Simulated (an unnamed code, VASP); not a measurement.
# Cross-check of BaSrZr2O6 between VASP and the unnamed code, part 2 of 2

One calculation is typed for both programs; each brings its own data sets. How far apart do they land? The cell is taken from a series of runs on this material, whose earlier steps may have relaxed, scaled, displaced or heated it; both programs get it as it stands.

VASP 6.6.1 and the unnamed code.

So far. Step 2 (VASP: single point, HSE06): The k-mesh is coarse for exact exchange; levels may shift by about 0.1 eV on a finer one. Harder data sets than Ba_sv exist (the GW ones), and pressures, volumes and forces can shift noticeably with them.

## (3) the unnamed code: single point, HSE06

Level of this step: the unnamed code beside VASP: Kohn-Sham DFT, plane waves, HSE06 (unnamed code).

The unnamed code runs on its PAW soft_1 files.

The same cell, functional and mesh now go to the unnamed code, which takes its cutoff from its data sets.

The input, input.yaml:

```yaml
crystal:
  lattice:
    - [4.21676647, -4.2334878, 0.0]
    - [4.21676647, 4.2334878, 0.0]
    - [0.0, 0.0, 4.22790775]
  atoms:
    - { symbol: Ba, position: [0.0, 0.0, 0.5] }
    - { symbol: Sr, position: [0.5, 0.5, 0.5] }
    - { symbol: Zr, position: [0.5, 0.0, 0.0] }
    - { symbol: Zr, position: [0.0, 0.5, 0.0] }
    - { symbol: O, position: [0.5, 0.0, 0.5] }
    - { symbol: O, position: [0.0, 0.5, 0.5] }
    - { symbol: O, position: [0.283521005, 0.283521005, 0.0] }
    - { symbol: O, position: [0.716478995, 0.716478995, 0.0] }
    - { symbol: O, position: [0.2219282968, 0.7780717032, 0.0] }
    - { symbol: O, position: [0.7780717032, 0.2219282968, 0.0] }
kpoints:
  mp_grid: { grid: [2, 2, 4] }
  band_path:
    path:
      - [0.0, 0.0, 0.0]
      - [-0.5, 0.5, 0.0]
      - [0.0, 0.0, 0.5]
      - [0.49802901, 0.49802901, 0.5]
      - [-0.49802901, 0.50197099, 0.5]
    npoints: 1
hamiltonian:
  xc: hse06
  pseudopotentials: { kind: paw, paw: { folder: soft_1 } }
scf:
  occupations: { method: fixed }
  n_extra_bands: 7
output:
  eigenvalues: true
  write_density: true
  write_potential: true
  elf: true
  volumetric_format: npy
```

The run is started by

```sh
dft run input.yaml --threads 2 --pin off --max-ram 92160MiB --backend cuda --events-out ev --progress --plain --runs-dir out --devices 1 --max-vram 13GiB
```

Numbers of over 12 decimals in the logs are rounded to 6 here.

The program printed:

```text
scf.n_extra_bands = 7 over 40 filled bands (N_el = 80.0): the run solves 47 bands
GPUs: using 1 of 1 available (devices: 1).
Engine: dft, x86_64-unknown-linux-gnu
Pseudopotentials: kind: paw
Pseudopotential: Ba, paw, valence charge 10, recommended cutoff 420 eV (normal), soft_1/Ba.paw
Pseudopotential: Sr, paw, valence charge 10, recommended cutoff 420 eV (normal), soft_1/Sr.paw
Pseudopotential: Zr, paw, valence charge 12, recommended cutoff 420 eV (normal), soft_1/Zr.paw
Pseudopotential: O, paw, valence charge 6, recommended cutoff 420 eV (normal), soft_1/O.paw
Functional definition: HSE06
  parameter a = 0.25
  parameter omega = 0.11/bohr
  exchange = pbe_x - a*pbe_x_sr(omega) + a*exact_x_sr(omega)
  correlation = pbe_c
davidson cushion auto → on  (no smearing: the cushion is to keep the highest requested band from converging to the state above it; pin scf.eigensolver.cushion to override)
device memory: the entry about to start is reckoned to put 1.5 GiB on a device that reports 49.1 GiB free (of which the cap on the GPU budget leaves the run 13.0 GiB)
GPU FFT provider: cuFFT
GPU libraries: cuBLAS 13.8.2, cuFFT 12.4.0, cuSOLVER 12.3.4
Crystal: 10 atoms, lattice volume = 150.950 Å³
Basis set: ecut = 420 eV, 2919 PW (Γ)
Bands: 47, of which v1, the nominal top of the filled ones, is band 40 counted from 1 (39 counted from 0)
Symmetry: 8 space group operations
Space group: Cmmm (ITA 65), of the structure as read, at distance tolerance 5.3e-5 Å
k-points: 9 of 16
Non-local potential: Ba, projectors of the file, l = 0: 3, l = 1: 2, l = 2: 2, l = 3: 2
Non-local potential: Sr, projectors of the file, l = 0: 3, l = 1: 2, l = 2: 2
Non-local potential: Zr, projectors of the file, l = 0: 3, l = 1: 2, l = 2: 2, l = 3: 1
Non-local potential: O, projectors of the file, l = 0: 2, l = 1: 2, l = 2: 1
PAW form: soft (Blöchl's): semilocal exchange-correlation on the pseudo side does not see the compensation charge
PAW frozen core: Ba, regenerated for the run's functional, and the local potential with it (the file was generated under x = pbe(κ = 0.804, μ = 0.219515), c = pbe(β = 0.066725))
PAW frozen core: Sr, regenerated for the run's functional, and the local potential with it (the file was generated under x = pbe(κ = 0.804, μ = 0.219515), c = pbe(β = 0.066725))
PAW frozen core: Zr, regenerated for the run's functional, and the local potential with it (the file was generated under x = pbe(κ = 0.804, μ = 0.219515), c = pbe(β = 0.066725))
PAW frozen core: O, regenerated for the run's functional, and the local potential with it (the file was generated under x = pbe(κ = 0.804, μ = 0.219515), c = pbe(β = 0.066725))
PAW one-centre angular grid: Ba, 194 points (default); XC on 64 Gauss nodes
PAW one-centre angular grid: Sr, 110 points (default); XC on 64 Gauss nodes
PAW one-centre angular grid: Zr, 590 points (default); XC on 64 Gauss nodes
PAW one-centre angular grid: O, 110 points (default); XC on 96 Gauss nodes
Initial density: superposition of atomic densities (chi_scale 0.1, normalization cell, long waves kept (reshape's long-wave potential 0.01 eV rms))
Initial wavefunctions: pseudopotential atomic-orbital guess
GPU buffer pool allocated for 48000 grid points (all kernels)
GPU transforms: local potential and band sums: pruned to the plane-wave sphere, on 40×40×30
Functional: x = pbe(κ = 0.804, μ = 0.219515), c = pbe(β = 0.066725), warm-up for x = pbe(κ = 0.804, μ = 0.219515) + 0.25 (exact − pbe) at short range (hse, ω = 0.207870 Å⁻¹), c = pbe(β = 0.066725); HSE06 as pw.x's `hse` composes it (authors' and Libxc's form: `xc: wpbeh`)
SCF iter   1: F=—  HF=-21283.934682 eV  |F-HF|=—  |Δ(HF+E_count)|=         —  Δρ=4.75e-2  dr2=2.60e0  ethr=1.00e-1  ⟨swp⟩=5.9  Hψ=1312  notcnv=0
preconditioner: auto → none  [insulator: Δε(μ)=2.618 eV  Ē_g=12.011 eV  n_scr=38 (ndim 8)  ℏωp=23.4 eV  f_vac=0.000]
SCF iter   2: F=—  HF=-21283.973698 eV  |F-HF|=—  |Δ(HF+E_count)|=   3.90e-2  Δρ=2.27e-2  dr2=7.85e-1  ethr=3.25e-3  ⟨swp⟩=5.3  Hψ=1251  notcnv=0
SCF iter   3: F=—  HF=-21284.054171 eV  |F-HF|=—  |Δ(HF+E_count)|=   8.05e-2  Δρ=1.89e-2  dr2=3.36e-1  ethr=9.81e-4  ⟨swp⟩=4.8  Hψ=1242  notcnv=0  defer=1
iter 4 solved again at ethr=3.01e-5 eV; its pass at ethr=4.20e-4 eV (dr2=2.40e-2 eV) is discarded
SCF iter   4: F=—  HF=-21284.039262 eV  |F-HF|=—  |Δ(HF+E_count)|=   1.49e-2  Δρ=4.28e-3  dr2=2.48e-2  ethr=3.01e-5  ⟨swp⟩=5.2  Hψ=2139  notcnv=0  defer=2
SCF iter   5: F=—  HF=-21284.041921 eV  |F-HF|=—  |Δ(HF+E_count)|=   2.66e-3  Δρ=2.06e-3  dr2=5.48e-3  ethr=3.01e-5  ⟨swp⟩=4.0  Hψ=1133  notcnv=0
SCF iter   6: F=—  HF=-21284.042553 eV  |F-HF|=—  |Δ(HF+E_count)|=   6.32e-4  Δρ=1.12e-3  dr2=1.61e-3  ethr=6.85e-6  ⟨swp⟩=4.2  Hψ=1211  notcnv=0
SCF iter   7: F=-21284.042321 eV  HF=-21284.042352 eV  |F-HF|=3.08e-5  |Δ(HF+E_count)|=   2.01e-4  Δρ=2.59e-4  dr2=7.42e-5  ethr=2.01e-6  ⟨swp⟩=3.6  Hψ=1024  notcnv=0
SCF 1 stopped early in 7 iterations: F = -21284.042321 eV  dr2 = 7.42e-5
  greatest PAW one-centre occupation: 0.998 electrons in one spin orbital (limit 2), on the Zr atom at site 3 (counted from 0), in its partial waves of l = 0
device memory: the entry about to start is reckoned to put 2.2 GiB on a device that reports 49.0 GiB free (of which the cap on the GPU budget leaves the run 13.0 GiB)
GPU FFT provider: cuFFT
GPU libraries: cuBLAS 13.8.2, cuFFT 12.4.0, cuSOLVER 12.3.4
Initial density: handed on by an earlier stage of this run
Initial wavefunctions: those handed on with the density
GPU buffer pool allocated for 48000 grid points (all kernels)
GPU transforms: local potential and band sums: pruned to the plane-wave sphere, on 40×40×30
Functional: x = pbe(κ = 0.804, μ = 0.219515) + 0.25 (exact − pbe) at short range (hse, ω = 0.207870 Å⁻¹), c = pbe(β = 0.066725); HSE06 as pw.x's `hse` composes it (authors' and Libxc's form: `xc: wpbeh`)
Exchange kernel: α = 0.2500, screened, ω = 0.2079 Å⁻¹, Wigner–Seitz truncation, v(0) = 997.4504 eV·Å³, q-mesh 2×2×4, nearest image of the exchange supercell L = 11.95 Å, pair-density grid 30×30×24, without the augmentation charges, whose exchange is taken in its separable form by FFT convolution over the k-point mesh (sized by the pseudopotential files, 40×40×30 at the most), smooth part of the exact exchange by density-matrix convolution in up to 2.31 GiB of GPU memory as planned if the GPU has room (build and FFT work areas not counted)
Frozen-core exchange: fock
SCF iter   1: F=—  HF=-21295.271197 eV  |F-HF|=—  |Δ(HF+E_count)|=         —  Δρ=1.06e-2  dr2=2.85e-1  ethr=9.28e-7  ⟨swp⟩=8.4  Hψ=2460  notcnv=0
preconditioner: auto → none  [insulator: Δε(μ)=4.917 eV  Ē_g=14.248 eV  n_scr=38 (ndim 8)  ℏωp=23.4 eV  f_vac=0.001]
SCF iter   2: F=—  HF=-21295.181328 eV  |F-HF|=—  |Δ(HF+E_count)|=   8.99e-2  Δρ=4.16e-3  dr2=2.03e-2  ethr=9.28e-7  ⟨swp⟩=6.8  Hψ=2086  notcnv=0
SCF iter   3: F=—  HF=-21295.219987 eV  |F-HF|=—  |Δ(HF+E_count)|=   3.87e-2  Δρ=2.66e-3  dr2=1.27e-2  ethr=9.28e-7  ⟨swp⟩=5.1  Hψ=1724  notcnv=0
SCF iter   4: F=—  HF=-21295.215882 eV  |F-HF|=—  |Δ(HF+E_count)|=   4.10e-3  Δρ=6.46e-4  dr2=4.73e-4  ethr=9.28e-7  ⟨swp⟩=4.9  Hψ=1567  notcnv=0
SCF iter   5: F=—  HF=-21295.217101 eV  |F-HF|=—  |Δ(HF+E_count)|=   1.22e-3  Δρ=7.06e-4  dr2=7.19e-4  ethr=4.77e-7  ⟨swp⟩=4.8  Hψ=1339  notcnv=0
SCF iter   6: F=-21295.216902 eV  HF=-21295.216909 eV  |F-HF|=6.58e-6  |Δ(HF+E_count)|=   1.93e-4  Δρ=8.10e-5  dr2=1.47e-5  ethr=4.77e-7  ⟨swp⟩=4.0  Hψ=1193  notcnv=0
SCF 2 stopped early in 6 iterations: F = -21295.216902 eV  dr2 = 1.47e-5
  greatest PAW one-centre occupation: 0.999 electrons in one spin orbital (limit 2), on the Zr atom at site 3 (counted from 0), in its partial waves of l = 0
hybrid outer 1: dexx = +4.686e-2 eV, tail = 7.44e-5 eV
GPU FFT provider: cuFFT
GPU libraries: cuBLAS 13.8.2, cuFFT 12.4.0, cuSOLVER 12.3.4
GPU buffer pool allocated for 48000 grid points (all kernels)
GPU transforms: local potential and band sums: pruned to the plane-wave sphere, on 40×40×30
Exchange kernel: α = 0.2500, screened, ω = 0.2079 Å⁻¹, Wigner–Seitz truncation, v(0) = 997.4504 eV·Å³, q-mesh 2×2×4, nearest image of the exchange supercell L = 11.95 Å, pair-density grid 30×30×24, without the augmentation charges, whose exchange is taken in its separable form by FFT convolution over the k-point mesh (sized by the pseudopotential files, 40×40×30 at the most), smooth part of the exact exchange by density-matrix convolution in up to 2.31 GiB of GPU memory as planned if the GPU has room (build and FFT work areas not counted)
Frozen-core exchange: fock
SCF iter   1: F=—  HF=-21295.216497 eV  |F-HF|=—  |Δ(HF+E_count)|=         —  Δρ=1.03e-4  dr2=1.40e-5  ethr=4.65e-7  ⟨swp⟩=3.1  Hψ=1036  notcnv=0
preconditioner: auto → none  [insulator: Δε(μ)=4.598 eV  Ē_g=14.054 eV  n_scr=38 (ndim 8)  ℏωp=23.4 eV  f_vac=0.003]
iter 2 solved again at ethr=3.25e-10 eV; its pass at ethr=1.69e-8 eV (dr2=2.60e-7 eV) is discarded
SCF iter   2: F=—  HF=-21295.216494 eV  |F-HF|=—  |Δ(HF+E_count)|=   3.06e-6  Δρ=1.97e-5  dr2=4.88e-7  ethr=3.25e-10  ⟨swp⟩=4.7  Hψ=2403  notcnv=0
SCF iter   3: F=—  HF=-21295.216497 eV  |F-HF|=—  |Δ(HF+E_count)|=   2.22e-6  Δρ=2.63e-5  dr2=9.37e-7  ethr=3.25e-10  ⟨swp⟩=5.7  Hψ=1447  notcnv=0
SCF iter   4: F=-21295.216496 eV  HF=-21295.216496 eV  |F-HF|=5.82e-8  |Δ(HF+E_count)|=   2.23e-7  Δρ=6.98e-6  dr2=6.47e-8  ethr=3.25e-10  ⟨swp⟩=4.3  Hψ=1313  notcnv=0
SCF 3 converged in 4 iterations: F = -21295.216496 eV  dr2 = 6.47e-8
hybrid outer 2: dexx = +2.288e-6 eV, tail = 1.50e-7 eV, Δε = 2.03e-3 eV (about 9.44e-5 eV left of the loop's levels)
the search or the solves at the SCF's close seem to have found levels that the self-consistency loop had missed (the run counts 1). By its estimate they hold under 1e-12 electrons; where the run keeps them, the occupations were computed again with them
device memory: the entry about to start is reckoned to put 0.8 GiB on a device that reports 52.1 GiB free (of which the cap on the GPU budget leaves the run 13.0 GiB)
NSCF: frozen V_eff on 5 k-points
hybrid SCF converged: 2 outer / 10 inner (+7 warm-up), last move |dexx| = 2.29e-6 eV, tail = 1.50e-7 eV
Stability not checked: this state was not tested for a lower state beside it, because the functional holds exact exchange (a hybrid, or Hartree-Fock), whose exchange loop this test does not read (fock_operator; see scf.lower_state_search)
Free energy (F): -21295.216496 eV
Frozen-core exchange: fock
Harris-Foulkes:  -21295.216496 eV  (|F-HF|=5.82e-8)
Internal energy: -21295.216496 eV  (E = F + TS)
E sigma→0 (E₀):  -21295.216496 eV
Fermi energy:    7.856537 eV
--- Per-component energies (eV) ---
  E_band       = -456.997832
  E_kinetic    = 2037.685883
  E_local      = -4278.629955  (includes V_loc(G=0)·N_el)
  E_nonlocal   = 770.727055
  E_hartree    = 1446.780535
  E_xc         = -895.811449
  E_vxc        = -959.926549  (∫ρ·V_xc dr)
  E_exx        = -222.039184  (= α·E_x^exact, valence–valence)
  E_paw        = -14797.231091  (= ΣΔE_a)
  E_vpaw       = -476.340925  (= ΣTr[D̂ρ^β])
  E_aug_tail   = 0.004486  (compensation charges beyond the density's cutoff)
  E_ewald      = -5355.234362
  E_core_change = -1.468415  (= ΣΔE_core)
  E_smearing   = -0.000000  (= −TS)
  E_closure    = 0.000000  (closes the sum)
  Σ components = -21295.216496   (vs F -21295.216496, Δ=-3.64e-12)
--- Band table (eV; the first three rows and the last of 9) ---
  k-point 0: bands = [... 36 lower, 7.4788, 7.4863, 7.5320, 7.5723, 12.4539, 12.5112, 12.6400, 14.2261, ... 3 higher]
  k-point 1: bands = [... 36 lower, 7.3117, 7.3748, 7.3795, 7.6868, 12.8066, 13.6173, 13.6786, 14.9319, ... 3 higher]
  k-point 2: bands = [... 36 lower, 7.2843, 7.7849, 7.8292, 7.8565, 13.0026, 15.0061, 15.0110, 15.3583, ... 3 higher]
  k-point 8: bands = [... 36 lower, 6.8199, 6.9802, 7.7336, 7.7771, 14.6163, 14.8448, 14.9829, 15.0338, ... 3 higher]
```

The job ended after 28 s (1 × NVIDIA H100 80GB HBM3 (shared by up to 6 runs) with 2 threads of AMD EPYC 7R13 (Zen 3), shared host; peak memory 1.3 GiB).

The column dr2 measures how far the density is from self-consistency, as an energy; F and HF (Harris–Foulkes) agree once it is small.

## (4) Comparison

Known differences besides the potentials themselves: exact exchange at q = 0 is treated differently, which shows on coarse meshes; VASP keeps PBE cores, the unnamed code makes them for the functional; fixed occupations in the unnamed code, narrow Gaussian smearing in VASP; the cutoff is 420 eV in the unnamed code and 520 eV in VASP; VASP takes a coarser grid for exact exchange (PRECFOCK = Fast). Total energies have different zeros and are not compared.

Both answers:

```
              quantity  unnamed  VASP  difference
gap on the k mesh (eV)   4.597  4.567      +0.030
```

A gap on the mesh is an upper bound, since the band edges may lie between its points.

## (5) What came out

* difference in gap on the k mesh (single point, HSE06): 0.030 eV

**Reading.** The difference in gap on the k mesh is 0.030 eV (single point, HSE06), within the 0.08 eV picked in this series as the mark of a large difference. Such differences can come from data sets, numerical settings and the points named under the comparisons, not from the functional's error against experiment.

[Lines on the potential files, build, host, timing and source positions are cut from VASP's logs without a mark.]

[Logs are printed without paths, hosts, clocks, repeated set-up lines and the standing remarks that a program may print on its own settings, such as how far it seeks lower states.]

[Hosts, paths, dates, database ids (printed as entryN), source tags and the programs' standing remarks are cut or masked in the printed files.]

[VASP runs that did not converge can be left out without a line of their own.]
